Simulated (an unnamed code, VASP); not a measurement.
## HgI2: VASP beside the unnamed code

Wanted: the spread between two codes on one cell, functional and k mesh.

Main program and level: unnamed code; plane waves, with VASP 6.6.1 beside it; single point at LDA.

## Step 1: Set-up

Symmetry: Cmc2_1, No. 36, orthorhombic system. The conventional cell has a = 4.734 Å, b = 7.408 Å, c = 13.943 Å, α = 90.00°, β = 90.00°, γ = 90.00°. Hg has 2 I at 2.63 Å nearest. Nearest to I lie 1 Hg at 2.63 Å. I has 1 Hg at 2.63 Å nearest. Farther neighbours and most contacts between anions are not listed.

## Step 2: unnamed code: single point, LDA

The unnamed code runs on its default PAW (the set named soft_2) files.

With cell and atoms fixed, the geometry can't cause a difference; cores, projectors, grids and the points listed under the comparison can.

Contents of input.yaml:

```yaml
crystal:
  lattice:
    - [2.3668, -3.70415, 0.0]
    - [2.3668, 3.70415, 0.0]
    - [0.0, 0.0, 13.943]
  atoms:
    - { symbol: Hg, position: [0.3414, 0.6586, 0.5039] }
    - { symbol: Hg, position: [0.6586, 0.3414, 0.0039] }
    - { symbol: I, position: [0.5931, 0.4069, 0.3711] }
    - { symbol: I, position: [0.4069, 0.5931, 0.8711] }
    - { symbol: I, position: [0.0894, 0.9106, 0.6368] }
    - { symbol: I, position: [0.9106, 0.0894, 0.1368] }
hamiltonian:
  xc: lda
  pseudopotentials: { kind: paw }
kpoints:
  mp_grid: { grid: [5, 5, 2] }
scf:
  occupations: { method: gaussian, width: 0.01 }
  n_extra_bands: 5
output:
  forces: true
  stress: true
  eigenvalues: true
```

On the command line:

```sh
$ dft run input.yaml --threads 4 --pin off --max-ram 9216MiB --backend cpu --events-out ev --progress --plain --runs-dir out
```

Numbers of over 12 decimals in the logs are rounded to 6 here.

The log of the run:

```text
scf.n_extra_bands = 5 over 54 filled bands (N_el = 108.0): the run solves 59 bands
Engine: dft, aarch64-unknown-linux-gnu
Pseudopotentials: kind: paw
Pseudopotential: Hg, paw, valence charge 20, recommended cutoff 420 eV (normal), Hg.paw
Pseudopotential: I, paw, valence charge 17, recommended cutoff 420 eV (normal), I.paw
Functional definition: SPW92
  exchange = slater_x
  correlation = pw_c
Crystal: 6 atoms, lattice volume = 244.476 Å³
Basis set: ecut = 420 eV, 4801 PW (Γ)
Bands: 59, of which v1, the nominal top of the filled ones, is band 54 counted from 1 (53 counted from 0)
Symmetry: 4 space group operations
Space group: Cmc21 (ITA 36), of the structure as read, at distance tolerance 6.3e-5 Å
k-points: 18 of 50
Non-local potential: Hg, projectors of the file, l = 0: 3, l = 1: 2, l = 2: 2, l = 3: 1
Non-local potential: I, projectors of the file, l = 0: 2, l = 1: 2, l = 2: 2, l = 3: 2
PAW form: soft (Blöchl's): semilocal exchange-correlation on the pseudo side does not see the compensation charge
PAW frozen core: Hg, regenerated for the run's functional, and the local potential with it (the file was generated under x = pbe(κ = 0.804, μ = 0.219515), c = pbe(β = 0.066725))
PAW frozen core: I, regenerated for the run's functional, and the local potential with it (the file was generated under x = pbe(κ = 0.804, μ = 0.219515), c = pbe(β = 0.066725))
PAW one-centre angular grid: Hg, 590 points (default); XC on 64 Gauss nodes
PAW one-centre angular grid: I, 590 points (default); XC on 64 Gauss nodes
Initial density: superposition of atomic densities (neutral atoms: chi_scale 0, normalization atom), corrected by the library's trained network
Initial wavefunctions: pseudopotential atomic-orbital guess
Functional: x = slater, c = lda
SCF iter   1: F=—  HF=-56469.535499 eV  |F-HF|=—  |Δ(HF+E_count)|=         —  Δρ=4.19e-3  dr2=2.24e-2  ethr=1.77e-3  ⟨swp⟩=8.5  Hψ=4670  notcnv=0
preconditioner: auto → Resta (q_TF=auto, 2.381 Å⁻¹)  ε∞=4.8  [insulator: Δε(μ)=2.003 eV  Ē_g=8.741 eV  σ=0.010 eV  W_gap=1.00  n_scr=52 (ndim 8)  ℏωp=17.1 eV  f_vac=0.169  D(μ)=0.00/eV (n_scr^D=0)  ε∞_Penn≈4.8]
SCF iter   2: F=—  HF=-56469.532208 eV  |F-HF|=—  |Δ(HF+E_count)|=   3.29e-3  Δρ=2.22e-3  dr2=7.73e-3  ethr=2.07e-5  ⟨swp⟩=2.6  Hψ=1854  notcnv=0  defer=18
SCF iter   3: F=—  HF=-56469.531111 eV  |F-HF|=—  |Δ(HF+E_count)|=   1.10e-3  Δρ=4.00e-4  dr2=4.76e-4  ethr=7.16e-6  ⟨swp⟩=3.1  Hψ=1364  notcnv=0  defer=18
SCF iter   4: F=—  HF=-56469.531109 eV  |F-HF|=—  |Δ(HF+E_count)|=   2.17e-6  Δρ=1.32e-4  dr2=6.18e-5  ethr=4.41e-7  ⟨swp⟩=2.2  Hψ=1496  notcnv=0  defer=18
SCF iter   5: F=—  HF=-56469.531354 eV  |F-HF|=—  |Δ(HF+E_count)|=   2.45e-4  Δρ=4.38e-5  dr2=6.41e-6  ethr=5.72e-8  ⟨swp⟩=2.0  Hψ=1512  notcnv=0  defer=18
SCF iter   6: F=—  HF=-56469.531356 eV  |F-HF|=—  |Δ(HF+E_count)|=   1.71e-6  Δρ=1.30e-5  dr2=7.67e-7  ethr=5.94e-9  ⟨swp⟩=2.0  Hψ=1928  notcnv=0  defer=18
SCF iter   7: F=-56469.531356 eV  HF=-56469.531356 eV  |F-HF|=3.41e-9  |Δ(HF+E_count)|=   4.14e-7  Δρ=3.60e-6  dr2=6.68e-8  ethr=9.26e-11  ⟨swp⟩=11.3  Hψ=4955  notcnv=0
SCF 1 converged in 7 iterations: F = -56469.531356 eV  dr2 = 6.68e-8
  greatest PAW one-centre occupation: 1.000 electrons in one spin orbital (limit 2), on the I atom at site 2 (counted from 0), in its partial waves of l = 2
SCF converged after 7 iterations
Free energy (F): -56469.531356 eV
Harris-Foulkes:  -56469.531356 eV  (|F-HF|=3.41e-9)
Internal energy: -56469.531356 eV  (E = F + TS)
E sigma→0 (E₀):  -56469.531356 eV
Fermi energy:    5.789707 eV
--- Per-component energies (eV) ---
  E_band       = -2690.670138
  E_kinetic    = 1963.840556
  E_local      = -16247.591470  (includes V_loc(G=0)·N_el)
  E_nonlocal   = -182.296017
  E_hartree    = 7689.954526
  E_xc         = -943.833544
  E_vxc        = -1034.291697  (∫ρ·V_xc dr)
  E_paw        = -37948.289636  (= ΣΔE_a)
  E_vpaw       = -2570.247315  (= ΣTr[D̂ρ^β])
  E_aug_tail   = 0.001915  (compensation charges beyond the density's cutoff)
  E_ewald      = -10805.594733
  E_core_change = 4.277046  (= ΣΔE_core)
  E_smearing   = -0.000000  (= −TS)
  E_closure    = -0.000000  (closes the sum)
  Σ components = -56469.531356   (vs F -56469.531356, Δ=0.00e0)
--- Forces (eV/Å), atoms counted from 1 ---
  atom   1  Hg     0.00000000     0.00695297     0.00254924
  atom   2  Hg     0.00000000    -0.00695297     0.00254924
  atom   3  I      0.00000000    -0.02949158     0.12002028
  atom   4  I      0.00000000     0.02949158     0.12002028
  atom   5  I      0.00000000    -0.03034752    -0.12254385
  atom   6  I      0.00000000     0.03034752    -0.12254385
  max |Σ_I F_I| component: 5.13e-5 eV/Å
--- Stress (GPa, compression-positive) ---
       -1.163918       0.000000       0.000000
        0.000000      -1.324493       0.000000
        0.000000       0.000000      -1.720142
  P = ⅓ Tr σ = -1.4029 GPa (-14.029 kbar)
--- Band table (eV; the first three rows and the last of 18) ---
  k-point 0: bands = [... 50 lower, 4.6185, 4.6583, 4.6803, 4.7260, 6.8148, 7.9669, 8.7875, 8.9109, ... 1 higher]
  k-point 1: bands = [... 50 lower, 4.6400, 4.6400, 4.7812, 4.7812, 7.3948, 7.3948, 8.8708, 8.8708, ... 1 higher]
  k-point 2: bands = [... 50 lower, 4.3812, 4.5090, 4.5450, 4.7235, 7.2771, 7.7709, 9.2779, 9.3625, ... 1 higher]
  k-point 17: bands = [... 50 lower, 4.3517, 4.3517, 4.3900, 4.3900, 7.0190, 7.0190, 9.5054, 9.5054, ... 1 higher]
```

Run time: 5.2 s. Hardware: 4 threads of Arm Neoverse V1, shared host; peak memory 0.68 GiB.

The column dr2 measures how far the density is from self-consistency, as an energy; F and HF (Harris–Foulkes) agree once it is small.

The run ends at a pressure of -1.40 GPa, with forces up to 0.13 eV/Å.

## Step 3: VASP: single point, LDA

The same cell, functional (in two slightly different forms), mesh and smearing now go to VASP, with its own data sets and cutoff.

Lines of VASP's logs that name or quote its potential files are left out.

Contents of INCAR:

```
SYSTEM = HgI2
PREC = Accurate
ENCUT = 400
EDIFF = 1E-07
NELM = 100
ISMEAR = 0
SIGMA = 0.01
LREAL = .FALSE.
ALGO = Normal
GGA = CA
NBANDS = 32
LORBIT = 11
LWAVE = .FALSE.
LCHARG = .FALSE.
KPAR = 2
```

Contents of POSCAR:

```
HgI2
1.0
    2.3668000000     -3.7041500000      0.0000000000
    2.3668000000      3.7041500000      0.0000000000
    0.0000000000      0.0000000000     13.9430000000
Hg I
2 4
Direct
    0.3414000000      0.6586000000      0.5039000000
    0.6586000000      0.3414000000      0.0039000000
    0.5931000000      0.4069000000      0.3711000000
    0.4069000000      0.5931000000      0.8711000000
    0.0894000000      0.9106000000      0.6368000000
    0.9106000000      0.0894000000      0.1368000000
```

Contents of KPOINTS:

```
Automatic mesh
0
Gamma
5 5 2
0 0 0
```

Potentials, in the order of the species: Hg and I (PBE family, release 64).

On the command line:

```sh
$ mpirun -np 2 vasp_std
```

The log of the run:

```text
[banner, memory and clock lines left out]
running    2 mpi-ranks, on    1 nodes
 distrk:  each k-point on    1 cores,    2 groups
 distr:  one band on    1 cores,    1 groups

 POSCAR found type information on POSCAR HgI
 POSCAR found :  2 types and       6 ions
|                                                                             |
|               ----> ADVICE to this user running VASP <----                  |
|                                                                             |
|     You enforced a specific xc type in the INCAR file but a different       |
|     [... a line on the potential file left out ...]
|     I HOPE YOU KNOW WHAT YOU ARE DOING!                                     |
|                                                                             |

 LDA part: xc-table for (Slater(with rela. corr.)+CA(PZ))
 , standard interpolation
 POSCAR, INCAR and KPOINTS ok, starting setup
 FFT: planning ... GRIDC
 FFT: planning ... GRID_SOFT
 FFT: planning ... GRID
 WAVECAR not read
 entering main loop
       N       E                     dE             d eps       ncg     rms          rms(c)
DAV:   1     0.308019286053E+03    0.30802E+03   -0.18720E+04  1152   0.111E+03
DAV:   2     0.828084160649E+01   -0.29974E+03   -0.29201E+03  1456   0.255E+02
DAV:   3    -0.120342907424E+02   -0.20315E+02   -0.20233E+02  1392   0.679E+01
DAV:   4    -0.123975054252E+02   -0.36321E+00   -0.36307E+00  1408   0.926E+00
DAV:   5    -0.124010682902E+02   -0.35629E-02   -0.35627E-02  1368   0.108E+00    0.106E+01
DAV:   6    -0.114072584482E+02    0.99381E+00   -0.24150E+00  1208   0.157E+01    0.877E+00
DAV:   7    -0.113588278332E+02    0.48431E-01   -0.81635E-01  1304   0.427E+00    0.423E+00
DAV:   8    -0.113450616792E+02    0.13766E-01   -0.11176E-01  1224   0.278E+00    0.814E-01
DAV:   9    -0.113421744438E+02    0.28872E-02   -0.18434E-02  1176   0.125E+00    0.246E-01
DAV:  10    -0.113420725895E+02    0.10185E-03   -0.16898E-03  1368   0.289E-01    0.170E-01
DAV:  11    -0.113420459238E+02    0.26666E-04   -0.15616E-04  1216   0.694E-02    0.772E-02
DAV:  12    -0.113420476431E+02   -0.17192E-05   -0.11380E-04  1272   0.828E-02    0.307E-02
DAV:  13    -0.113420464220E+02    0.12210E-05   -0.14597E-05  1184   0.270E-02    0.251E-02
DAV:  14    -0.113420463613E+02    0.60709E-07   -0.42240E-07  1344   0.319E-03
   1 F= -.11342046E+02 E0= -.11342046E+02  d E =-.328281E-28
```

Hardware: 2 MPI ranks of AMD EPYC 9R45 (Zen 5), shared host.

Parts of OUTCAR (step 3):

```text
ion  position               nearest neighbor table
   1  0.341  0.659  0.504-   3 2.63   5 2.63   5 3.52   5 3.52   3 3.52   3 3.52
   2  0.659  0.341  0.004-   4 2.63   6 2.63   6 3.52   6 3.52   4 3.52   4 3.52
   3  0.593  0.407  0.371-   1 2.63   1 3.52   1 3.52
   4  0.407  0.593  0.871-   2 2.63   2 3.52   2 3.52
   5  0.089  0.911  0.637-   1 2.63   1 3.52   1 3.52
   6  0.911  0.089  0.137-   2 2.63   2 3.52   2 3.52

  LATTYP: Found a base centered orthorhombic cell.
 ALAT       =     4.7336000000
 B/A-ratio  =     1.5650456312
 C/A-ratio  =     2.9455382795

 Subroutine GETGRP returns: Found  4 space group operations
 (whereof  2 operations were pure point group operations)

The static configuration has the point symmetry C_1h.
 The point group associated with its full space group is C_2v.

 Found     18 irreducible k-points:

   k-points           NKPTS =     18   k-points in BZ     NKDIM =     18   number of bands    NBANDS=     32

   dimension x,y,z NGX =    30 NGY =   30 NGZ =   96
   dimension x,y,z NGXF=    60 NGYF=   60 NGZF=  192

   ENCUT  =  400.0 eV  29.40 Ry    5.42 a.u.   7.17  7.17 22.74*2*pi/ulx,y,z

   NELECT =      52.0000    total number of electrons

 k-points in reciprocal lattice and weights: Automatic mesh
   0.00000000  0.00000000  0.00000000       0.020
   0.20000000  0.00000000  0.00000000       0.080
   0.40000000  0.00000000  0.00000000       0.080
   0.20000000  0.20000000  0.00000000       0.040
   0.40000000  0.20000000  0.00000000       0.080
  -0.40000000  0.20000000  0.00000000       0.080
  -0.20000000  0.20000000  0.00000000       0.040
   0.40000000  0.40000000  0.00000000       0.040
  -0.40000000  0.40000000  0.00000000       0.040
[...]
0.40000000  0.40000000  0.50000000       0.040
  -0.40000000  0.40000000  0.50000000       0.040

 average (electrostatic) potential at core
       1 -41.4078       2 -41.4078       3 -93.7399       4 -93.7399       5 -93.7525
       6 -93.7525

 E-fermi :   0.9343

 k-point     1 :       0.0000    0.0000    0.0000
  band No.  band energies     occupation
    ...
     22       0.6949      2.00000
     23       0.6993      2.00000
     24       0.7326      2.00000
     25       0.7612      2.00000
     26       0.8022      2.00000
     27       2.9033      0.00000
     28       4.0600      0.00000
     29       4.8483      0.00000
     30       4.9792      0.00000
     31       6.0744      0.00000
    ...

 k-point     2 :       0.2000    0.0000    0.0000
  band No.  band energies     occupation
    ...
     22       0.4282      2.00000
     23       0.4583      2.00000
     24       0.5834      2.00000
     25       0.6250      2.00000
     26       0.7995      2.00000
     27       3.3682      0.00000
     28       3.8628      0.00000
     29       5.3346      0.00000
     30       5.4228      0.00000
     31       6.0230      0.00000
    ...

 k-point     3 :       0.4000    0.0000    0.0000
  band No.  band energies     occupation
    ...
     22       0.2619      2.00000
     23       0.3885      2.00000
     24       0.4345      2.00000
     25       0.5074      2.00000
     26       0.6768      2.00000
     27       3.1389      0.00000
     28       3.4904      0.00000
     29       4.9438      0.00000
     30       5.0277      0.00000
     31       6.1343      0.00000
    ...

  Total       -1.7447944     -1.4003170     -2.0305791      0.0000000      0.0000000      0.0000000
  in kB      -11.4345345     -9.1769974    -13.3074287      0.0000000      0.0000000      0.0000000
  external PRESSURE =     -11.3063202 kB  Pullay stress =       0.0000000 kB

  energy-cutoff  :      400.00
  volume of cell :      244.48
      direct lattice vectors                 reciprocal lattice vectors
     2.366800000 -3.704150000  0.000000000     0.211255704 -0.134983734  0.000000000
     2.366800000  3.704150000  0.000000000     0.211255704  0.134983734  0.000000000
     0.000000000  0.000000000 13.943000000     0.000000000  0.000000000  0.071720577

 POSITION                                       TOTAL-FORCE (eV/Angst)
 -----------------------------------------------------------------------------------
      2.36680      1.17496      7.02588         0.000000      0.007576      0.002866
      2.36680     -1.17496      0.05438         0.000000     -0.007576      0.002866
      2.36680     -0.68971      5.17425         0.000000     -0.104916      0.035303
      2.36680      0.68971     12.14575         0.000000      0.104916      0.035303
      2.36680      3.04185      8.87890         0.000000      0.044815     -0.038169
      2.36680     -3.04185      1.90740         0.000000     -0.044815     -0.038169
 -----------------------------------------------------------------------------------
    total drift:                               -0.000000     -0.000000      0.000277

  FREE ENERGIE OF THE ION-ELECTRON SYSTEM (eV)
  ---------------------------------------------------
  free  energy   TOTEN  =       -11.3420463613 eV

  energy  without entropy=      -11.3420463613  energy(sigma->0) =      -11.34204636

 total charge
# of ion       s       p       d       tot
------------------------------------------
    1        0.767   0.310   9.374  10.450
    2        0.767   0.310   9.374  10.450
    3        1.521   2.709   0.020   4.250
    4        1.521   2.709   0.020   4.250
    5        1.521   2.711   0.019   4.250
    6        1.521   2.711   0.019   4.250
--------------------------------------------------
tot          7.617  11.458  18.825  37.900

[... 3 further parts left out ...]
```

The PAW data sets were made with PBE, though LDA sets exist; this is a small mismatch.

## Step 4: Differences

Known differences besides the PAW data sets themselves: the two LDA forms differ slightly; the data sets hold 108 valence electrons in the unnamed code (default PAW (the set named soft_2) files) and 52 in VASP; the cutoff is 420 eV in the unnamed code and 400 eV in VASP; the unnamed code makes its cores anew for this functional, VASP keeps those of its PBE data sets. Total energies have different zeros and are not compared.

Both answers:

```
              quantity  unnamed  VASP  difference
        pressure (GPa)   -1.40  -1.13       -0.27
gap on the k mesh (eV)   2.017  2.023      -0.006
```

Forces (eV/Å; atoms numbered as in POSCAR):

```
atom        unnamed x, y, z           VASP x, y, z
 Hg1    0.000, 0.007, 0.003    0.000, 0.008, 0.003
 Hg2   0.000, -0.007, 0.003   0.000, -0.008, 0.003
  I3   0.000, -0.029, 0.120   0.000, -0.105, 0.035
  I4    0.000, 0.029, 0.120    0.000, 0.105, 0.035
  I5  0.000, -0.030, -0.123   0.000, 0.045, -0.038
  I6   0.000, 0.030, -0.123  0.000, -0.045, -0.038
```

The forces differ by 53 meV/Å r.m.s., which is 127.4 % of the r.m.s. force of 0.04 eV/Å (both taken over all components).

## Step 5: Looking for the cause

The difference is large enough to ask for its cause, so further runs change the set-up of one program at a time, as the table lists.

```
                                                           run  r.m.s. force difference (meV/Å)
                                                      as above                               53
cores kept as stored, as VASP does, whose cores stay as stored                               50
                     unnamed's larger PAW set (cutoff 1000 eV)                               52
                    norm-conserving potentials (cutoff 952 eV)                               70
```

Wall times of the further runs, in the table's order: the unnamed code 5.2 s, the unnamed code 31 s and the unnamed code 19 s, on 4 threads of Arm Neoverse V1, shared host.

## Step 6: Summary of results

| Item | Value |
| --- | --- |
| r.m.s. force difference (single point, LDA) | 53 meV/Å |

What this shows: The r.m.s. force difference is 53 meV/Å (single point, LDA), beyond the 12 meV/Å picked in this series as the mark of a large difference. For single point, LDA: no further run halves the r.m.s. force difference; only the unnamed code's side was varied. 1 further run on this material is not shown. How closely two codes agree says nothing of how well the functional describes the real material.

[Lines on the potential files, build, host, timing and source positions are cut from VASP's logs without a mark.]

[Logs are printed without paths, hosts, clocks, repeated set-up lines and the standing remarks that a program may print on its own settings, such as how far it seeks lower states.]

[Hosts, paths, dates, database ids (printed as entryN), source tags and the programs' standing remarks are cut or masked in the printed files.]
